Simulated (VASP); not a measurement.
# Li (P6/mmm) in VASP: further runs

Runs on Li. Level: PBEsol. Tasks: single point.

Program: VASP 6.6.1. These are calculated values, not measurements. Logs are shortened: lines on timing, memory, paths and dates and some standing lists are left out, and cuts for length are marked.

**1. The structure**

The structure is hexagonal, space group P6/mmm (No. 191). The conventional cell has a = 4.949 Å, b = 4.949 Å, c = 2.889 Å, α = 90.00°, β = 90.00°, γ = 120.00°. Li (site symmetry 6/mmm) is surrounded by 14 Li at 2.89 to 3.20 Å. Li (site symmetry -6m2) is surrounded by 11 Li at 2.86 to 3.20 Å.

This isn't the form of Li at room conditions, which is bcc.

**2. Single point, PBEsol**

Contents of INCAR:

```
  PREC = Accurate
  ENCUT = 520
  EDIFF = 1E-7
  ISMEAR = -1
  SIGMA = 0.1
  LREAL = False
  LASPH = True
  NELM = 60
  ALGO = Normal
  ISIF = 2
  LWAVE = False
  LCHARG = True
  GGA = PS
  LELF = True
  LVHAR = True
  NBANDS = 12
```

Contents of KPOINTS:

```
regular mesh
0
Gamma
  8 8 11
```

Contents of POSCAR:

```
Li
1.0
    4.9488670000      0.0000000000      0.0000000000
   -2.4744340000      4.2858450000      0.0000000000
    0.0000000000      0.0000000000      2.8888430000
Li
3
Direct
    0.0000000000      0.0000000000      0.0000000000
    0.6666666667      0.3333333333      0.5000000000
    0.3333333333      0.6666666667      0.5000000000
```

Potentials or basis: VASP PAW PBE potentials, release 64 (Li_sv).

The run is started by

```
$ cat potpaw_PBE.64/Li_sv/POTCAR > POTCAR
$ mpirun -np 1 vasp_std > vasp.out
```

OUTCAR:

```text
PREC = Accurate
   ENCUT = 520
   EDIFF = 1E-7
   ISMEAR = -1
   LREAL = False
   LASPH = True
   NELM = 60
   ISIF = 2
   GGA = PS

 ion  position               nearest neighbor table
   1  0.000  0.000  0.000-
   2  0.667  0.333  0.500-
   3  0.333  0.667  0.500-

  LATTYP: Found a hexagonal cell.
 ALAT       =     4.9488670000
 C/A-ratio  =     0.5837382577

  Lattice vectors:

 A1 = (   4.9488670000,   0.0000000000,   0.0000000000)
 A2 = (  -2.4744340000,   4.2858450000,   0.0000000000)
 A3 = (   0.0000000000,   0.0000000000,   2.8888430000)

Analysis of symmetry for initial positions (statically):
=====================================================================
 Subroutine PRICEL returns:
 Original cell was already a primitive cell.

 Routine SETGRP: Setting up the symmetry group for a
 hexagonal supercell.

 Subroutine GETGRP returns: Found 24 space group operations
 (whereof 24 operations were pure point group operations)
 out of a pool of 24 trial point group operations.

The static configuration has the point symmetry D_6h.

Analysis of symmetry for dynamics (positions and initial velocities):
=====================================================================
 Subroutine PRICEL returns:
 Original cell was already a primitive cell.

 Routine SETGRP: Setting up the symmetry group for a
 hexagonal supercell.

 Subroutine GETGRP returns: Found 24 space group operations
 (whereof 24 operations were pure point group operations)
 out of a pool of 24 trial point group operations.

The dynamic configuration has the point symmetry D_6h.

 Subroutine INISYM returns: Found 24 space group operations
 (whereof 24 operations are pure point group operations),
 and found     1 'primitive' translations

----------------------------------------------------------------------------------------

                                     Primitive cell

  volume of cell :      61.2726

  direct lattice vectors                    reciprocal lattice vectors
     4.948867000  0.000000000  0.000000000     0.202066453  0.116663132  0.000000000
    -2.474434000  4.285845000  0.000000000     0.000000000  0.233326217  0.000000000
     0.000000000  0.000000000  2.888843000     0.000000000  0.000000000  0.346159345

[... 86 lines left out ...]
   LREAL  =      F    real-space projection
   EDIFFG = 0.1E-05   stopping-criterion for IOM
   NSW    =      0    number of steps for IOM
   IBRION =     -1    ionic relax: 0-MD 1-quasi-New 2-CG
   NFREE  =      0    steps in history (QN), initial steepest desc. (CG)
   ISIF   =      2    stress and relaxation
   ISYM   =      2    0-nonsym 1-usesym 2-fastsym
   POTIM  = 0.5000    time-step for ionic-motion
   TEBEG  =    0.0;   TEEND  =   0.0 temperature during run
   PSTRESS=    0.0 pullay stress
   NELECT =       9.0000    total number of electrons
   NUPDOWN=      -1.0000    fix difference up-down
   EMIN   =  10.00;   EMAX   =-10.00  energy-range for DOS
   EFERMI =   0.00;   METHOD = LEGACY
   ISMEAR =    -1;   SIGMA  =   0.10  broadening in eV -4-tet -1-fermi 0-gaus
   EFERMI_NEDOS =   21; number of points for ismear=-14 and -15
   IALGO  =     38    algorithm
   IMIX   =      4    mixing-type and parameters
     AMIX     =   0.40;   BMIX     =  1.00
     AMIX_MAG =   1.60;   BMIX_MAG =  1.00
  volume/ion in A,a.u.               =      20.42       137.83
  Fermi-wavevector in a.u.,A,eV,Ry     =   0.863774  1.632297 10.151389  0.746106
  Thomas-Fermi vector in A             =   1.981774
   LORBIT       =      0    0 simple, 1 ext, 2 COOP (PROOUT), +10 PAW based schemes
   GGA     = PS    functional components
   LHFCALC =     F    Hartree Fock is set to
   AEXX    =    0.0000 exact exchange contribution
   IVDW    =     0    specifies the selected vdW correction
   LEPSILON=     F    determine dielectric tensor
   LRPA    =     F    only Hartree local field effects (RPA)
 non-spin polarized calculation
  energy-cutoff  :      520.00
  volume of cell :       61.27
 maximum number of plane-waves:      1685
 NGX is ok and might be reduce to    40
   NGX = 19   NGY = 19   NGZ = 11

 number of electron       8.9999988 magnetization

 Free energy of the ion-electron system (eV)
  ---------------------------------------------------
  ext. energy  EPLUGINS =         0.00000000
  ---------------------------------------------------
  free energy    TOTEN  =        -5.88725401 eV

  energy without entropy =       -5.84004976  energy(sigma->0) =       -5.86365189

 E-fermi :   0.6142     XC(G=0):  -6.9989

 val. band max:        0.5889997923   @ k =   0.3750   0.2500   0.3636
 cond. band min:       0.6471631091   @ k =   0.3750   0.2500   0.2727
 fundamental gap:      0.0581633167
 Fermi energy:         0.6142481316

 k-point     1 :       0.0000    0.0000    0.0000
  band No.  band energies     occupation
      1     -45.3801      2.00000
      2     -45.3593      2.00000
      3     -45.2569      2.00000
      4      -2.9367      2.00000
      5       2.6826      0.00000
      6       2.6826      0.00000
      7       2.7414      0.00000
      8       2.7414      0.00000
      9       6.4115      0.00000
     10       6.5720      0.00000
     11      10.8070      0.00000
     12      14.8498      0.00000
[... 331 lines left out ...]
 k-point    24 :       0.3750    0.0000    0.1818
  band No.  band energies     occupation
      1     -45.3710      2.00000
      2     -45.3609      2.00000
      3     -45.2538      2.00000
      4      -1.6286      2.00000
      5      -0.0908      1.99827
      6       1.4072      0.00072
      7       3.8504      0.00000
      8       7.3630      0.00000
      9       7.6224      0.00000
     10       8.8749      0.00000
     11       9.6339      0.00000
     12      10.9952      0.00000

 [... further k-points ...]
[... 5 lines left out ...]
  --------------------------------------------------------------------------------------
  -------------------------------------------------------------------------------------
  Total       -0.1141576     -0.1141576     -0.0071409      0.0000000     -0.0000000      0.0000000
  in kB       -2.9850339     -2.9850346     -0.1867216      0.0000003     -0.0000000      0.0000000
  external PRESSURE =      -2.0522634 kB  Pullay stress =       0.0000000 kB

 VOLUME and BASIS-vectors are now :
 -----------------------------------------------------------------------------
  energy-cutoff  :      520.00
  volume of cell :       61.27
      direct lattice vectors                 reciprocal lattice vectors
     4.948867000  0.000000000  0.000000000     0.202066453  0.116663132  0.000000000
    -2.474434000  4.285845000  0.000000000     0.000000000  0.233326217  0.000000000
     0.000000000  0.000000000  2.888843000     0.000000000  0.000000000  0.346159345

 POSITION                                       TOTAL-FORCE (eV/Angst)
 -----------------------------------------------------------------------------------
      0.00000      0.00000      0.00000         0.000000      0.000000      0.000000
      2.47443      1.42861      1.44442         0.000000      0.000000      0.000000
     -0.00000      2.85723      1.44442        -0.000000     -0.000000     -0.000000
 -----------------------------------------------------------------------------------
    total drift:                               -0.000000      0.000000      0.000000

  FREE ENERGIE OF THE ION-ELECTRON SYSTEM (eV)
  ---------------------------------------------------
  free  energy   TOTEN  =        -5.8872540134 eV

  energy  without entropy=       -5.8400497567  energy(sigma->0) =       -5.86365189
```

OSZICAR:

```text
N       E                     dE             d eps       ncg     rms          rms(c)
DAV:   1     0.241687083065E+02    0.24169E+02   -0.35071E+03  1440   0.643E+02
DAV:   2    -0.236845653710E+00   -0.24406E+02   -0.23774E+02  1712   0.146E+02
DAV:   3    -0.580213530402E+01   -0.55653E+01   -0.55107E+01  2780   0.377E+01
DAV:   4    -0.589291479484E+01   -0.90779E-01   -0.90708E-01  1800   0.776E+00
DAV:   5    -0.589497735574E+01   -0.20626E-02   -0.20625E-02  2236   0.962E-01    0.620E-01
DAV:   6    -0.588963039899E+01    0.53470E-02   -0.19168E-03  2456   0.246E-01    0.350E-01
DAV:   7    -0.588717014362E+01    0.24603E-02   -0.49080E-03  2476   0.374E-01    0.494E-02
DAV:   8    -0.588725506061E+01   -0.84917E-04   -0.90000E-04  1976   0.165E-01    0.628E-03
DAV:   9    -0.588725490667E+01    0.15394E-06   -0.11119E-05  2204   0.281E-02    0.235E-03
DAV:  10    -0.588725430412E+01    0.60255E-06   -0.75501E-07  2220   0.640E-03    0.284E-03
DAV:  11    -0.588725400436E+01    0.29976E-06   -0.14609E-07  1580   0.351E-03    0.106E-04
DAV:  12    -0.588725401339E+01   -0.90313E-08   -0.17610E-08  1184   0.116E-03
   1 F= -.58872540E+01 E0= -.58636519E+01  d E =-.472043E-01
```

It took 71 s on 1 thread of Intel Xeon 6975P-C, shared host; peak memory 0.19 GiB.

What came out:

* Free energy: -5.8873 eV
* Band gap on the k mesh: none (metal or under the smearing width)

Caveat: the cutoff is under 1.25 times the usual one of these potentials, so pressure, stress and relaxed cells hold a basis-set (Pulay) error; the PAW data sets were made with another functional, which shifts forces and pressure a little.

**3. Single point, PBEsol**

Contents of INCAR:

```
SYSTEM = Li
PREC = Accurate
ENCUT = 520
EDIFF = 1E-6
ISMEAR = -1
SIGMA = 0.1
LREAL = .FALSE.
LASPH = .TRUE.
NELM = 100
ALGO = Normal
ISIF = 2
LWAVE = .FALSE.
LCHARG = .FALSE.
GGA = PS
NBANDS = 12
```

Contents of KPOINTS:

```
Automatic mesh
0
G
  8 8 11
  0 0 0
```

POSCAR is that of step 2.

Potentials or basis: VASP PAW PBE potentials, release 64 (Li_sv).

The run is started by

```
$ cat potpaw_PBE.64/Li_sv/POTCAR > POTCAR
$ mpirun -np 1 vasp_std > vasp.out
```

OUTCAR:

```text
SYSTEM = Li
   PREC = Accurate
   ENCUT = 520
   EDIFF = 1E-6
   ISMEAR = -1
   LREAL = .FALSE.
   LASPH = .TRUE.
   NELM = 100
   ISIF = 2
   GGA = PS

 ion  position               nearest neighbor table
   1  0.000  0.000  0.000-
   2  0.667  0.333  0.500-
   3  0.333  0.667  0.500-

  LATTYP: Found a hexagonal cell.
 ALAT       =     4.9488670000
 C/A-ratio  =     0.5837382577

  Lattice vectors:

 A1 = (   4.9488670000,   0.0000000000,   0.0000000000)
 A2 = (  -2.4744340000,   4.2858450000,   0.0000000000)
 A3 = (   0.0000000000,   0.0000000000,   2.8888430000)

Analysis of symmetry for initial positions (statically):
=====================================================================
 Subroutine PRICEL returns:
 Original cell was already a primitive cell.

 Routine SETGRP: Setting up the symmetry group for a
 hexagonal supercell.

 Subroutine GETGRP returns: Found 24 space group operations
 (whereof 24 operations were pure point group operations)
 out of a pool of 24 trial point group operations.

The static configuration has the point symmetry D_6h.

[... 167 lines left out ...]
 fundamental gap:      0.0581725740
 Fermi energy:         0.6142218613

 k-point     1 :       0.0000    0.0000    0.0000
  band No.  band energies     occupation
      1     -45.3809      2.00000
      2     -45.3600      2.00000
      3     -45.2577      2.00000
      4      -2.9368      2.00000
      5       2.6826      0.00000
      6       2.6826      0.00000
      7       2.7413      0.00000
      8       2.7413      0.00000
      9       6.4114      0.00000
     10       6.5719      0.00000
     11      10.8069      0.00000
     12      14.8499      0.00000
[... 331 lines left out ...]
 k-point    24 :       0.3750    0.0000    0.1818
  band No.  band energies     occupation
      1     -45.3717      2.00000
      2     -45.3617      2.00000
      3     -45.2546      2.00000
      4      -1.6286      2.00000
      5      -0.0909      1.99827
      6       1.4071      0.00072
      7       3.8504      0.00000
      8       7.3630      0.00000
      9       7.6224      0.00000
     10       8.8749      0.00000
     11       9.6338      0.00000
     12      10.9952      0.00000

 [... further k-points ...]
[... 5 lines left out ...]
  --------------------------------------------------------------------------------------
  -------------------------------------------------------------------------------------
  Total       -0.1128039     -0.1128039     -0.0056176      0.0000000     -0.0000000      0.0000000
  in kB       -2.9496359     -2.9496365     -0.1468903      0.0000003     -0.0000000      0.0000000
  external PRESSURE =      -2.0153876 kB  Pullay stress =       0.0000000 kB

 VOLUME and BASIS-vectors are now :
 -----------------------------------------------------------------------------
  energy-cutoff  :      520.00
  volume of cell :       61.27
      direct lattice vectors                 reciprocal lattice vectors
     4.948867000  0.000000000  0.000000000     0.202066453  0.116663132  0.000000000
    -2.474434000  4.285845000  0.000000000     0.000000000  0.233326217  0.000000000
     0.000000000  0.000000000  2.888843000     0.000000000  0.000000000  0.346159345

 POSITION                                       TOTAL-FORCE (eV/Angst)
 -----------------------------------------------------------------------------------
      0.00000      0.00000      0.00000        -0.000000      0.000000      0.000000
      2.47443      1.42861      1.44442        -0.000000      0.000000      0.000000
     -0.00000      2.85723      1.44442         0.000000     -0.000000     -0.000000
 -----------------------------------------------------------------------------------
    total drift:                               -0.000000      0.000000      0.000000

  FREE ENERGIE OF THE ION-ELECTRON SYSTEM (eV)
  ---------------------------------------------------
  free  energy   TOTEN  =        -5.8872542765 eV

  energy  without entropy=       -5.8400501932  energy(sigma->0) =       -5.86365223
```

OSZICAR:

```text
N       E                     dE             d eps       ncg     rms          rms(c)
DAV:   1     0.241687083065E+02    0.24169E+02   -0.35071E+03  1440   0.643E+02
DAV:   2    -0.236845653710E+00   -0.24406E+02   -0.23774E+02  1712   0.146E+02
DAV:   3    -0.580213530402E+01   -0.55653E+01   -0.55107E+01  2780   0.377E+01
DAV:   4    -0.589291479484E+01   -0.90779E-01   -0.90708E-01  1800   0.776E+00
DAV:   5    -0.589497735574E+01   -0.20626E-02   -0.20625E-02  2236   0.962E-01    0.620E-01
DAV:   6    -0.588963039899E+01    0.53470E-02   -0.19168E-03  2456   0.246E-01    0.350E-01
DAV:   7    -0.588717014362E+01    0.24603E-02   -0.49080E-03  2476   0.374E-01    0.494E-02
DAV:   8    -0.588725506061E+01   -0.84917E-04   -0.90000E-04  1976   0.165E-01    0.628E-03
DAV:   9    -0.588725490667E+01    0.15394E-06   -0.11119E-05  2204   0.281E-02    0.235E-03
DAV:  10    -0.588725427645E+01    0.63022E-06   -0.47875E-07  1416   0.640E-03
   1 F= -.58872543E+01 E0= -.58636522E+01  d E =-.472041E-01
```

stdout:

```text
POSCAR found type information on POSCAR Li
 POSCAR found :  1 types and       3 ions
 scaLAPACK will be used
 -----------------------------------------------------------------------------
|                                                                             |
|                                                                             |
|     You enforced a specific xc type in the INCAR file but a different       |
|     I HOPE YOU KNOW WHAT YOU ARE DOING!                                     |
|                                                                             |
 -----------------------------------------------------------------------------

 LDA part: xc-table for (Slater+PW92), standard interpolation
 POSCAR, INCAR and KPOINTS ok, starting setup
 FFT: planning ... GRIDC
 FFT: planning ... GRID_SOFT
 FFT: planning ... GRID
 WAVECAR not read
 entering main loop
```

It took 53 s on 1 thread of Intel Xeon 6975P-C, shared host; peak memory 0.19 GiB.

What came out:

* Free energy: -5.8873 eV
* Band gap on the k mesh: none (metal or under the smearing width)

Caveat: the cutoff is under 1.25 times the usual one of these potentials, so pressure, stress and relaxed cells hold a basis-set (Pulay) error; the PAW data sets were made with another functional, which shifts forces and pressure a little.
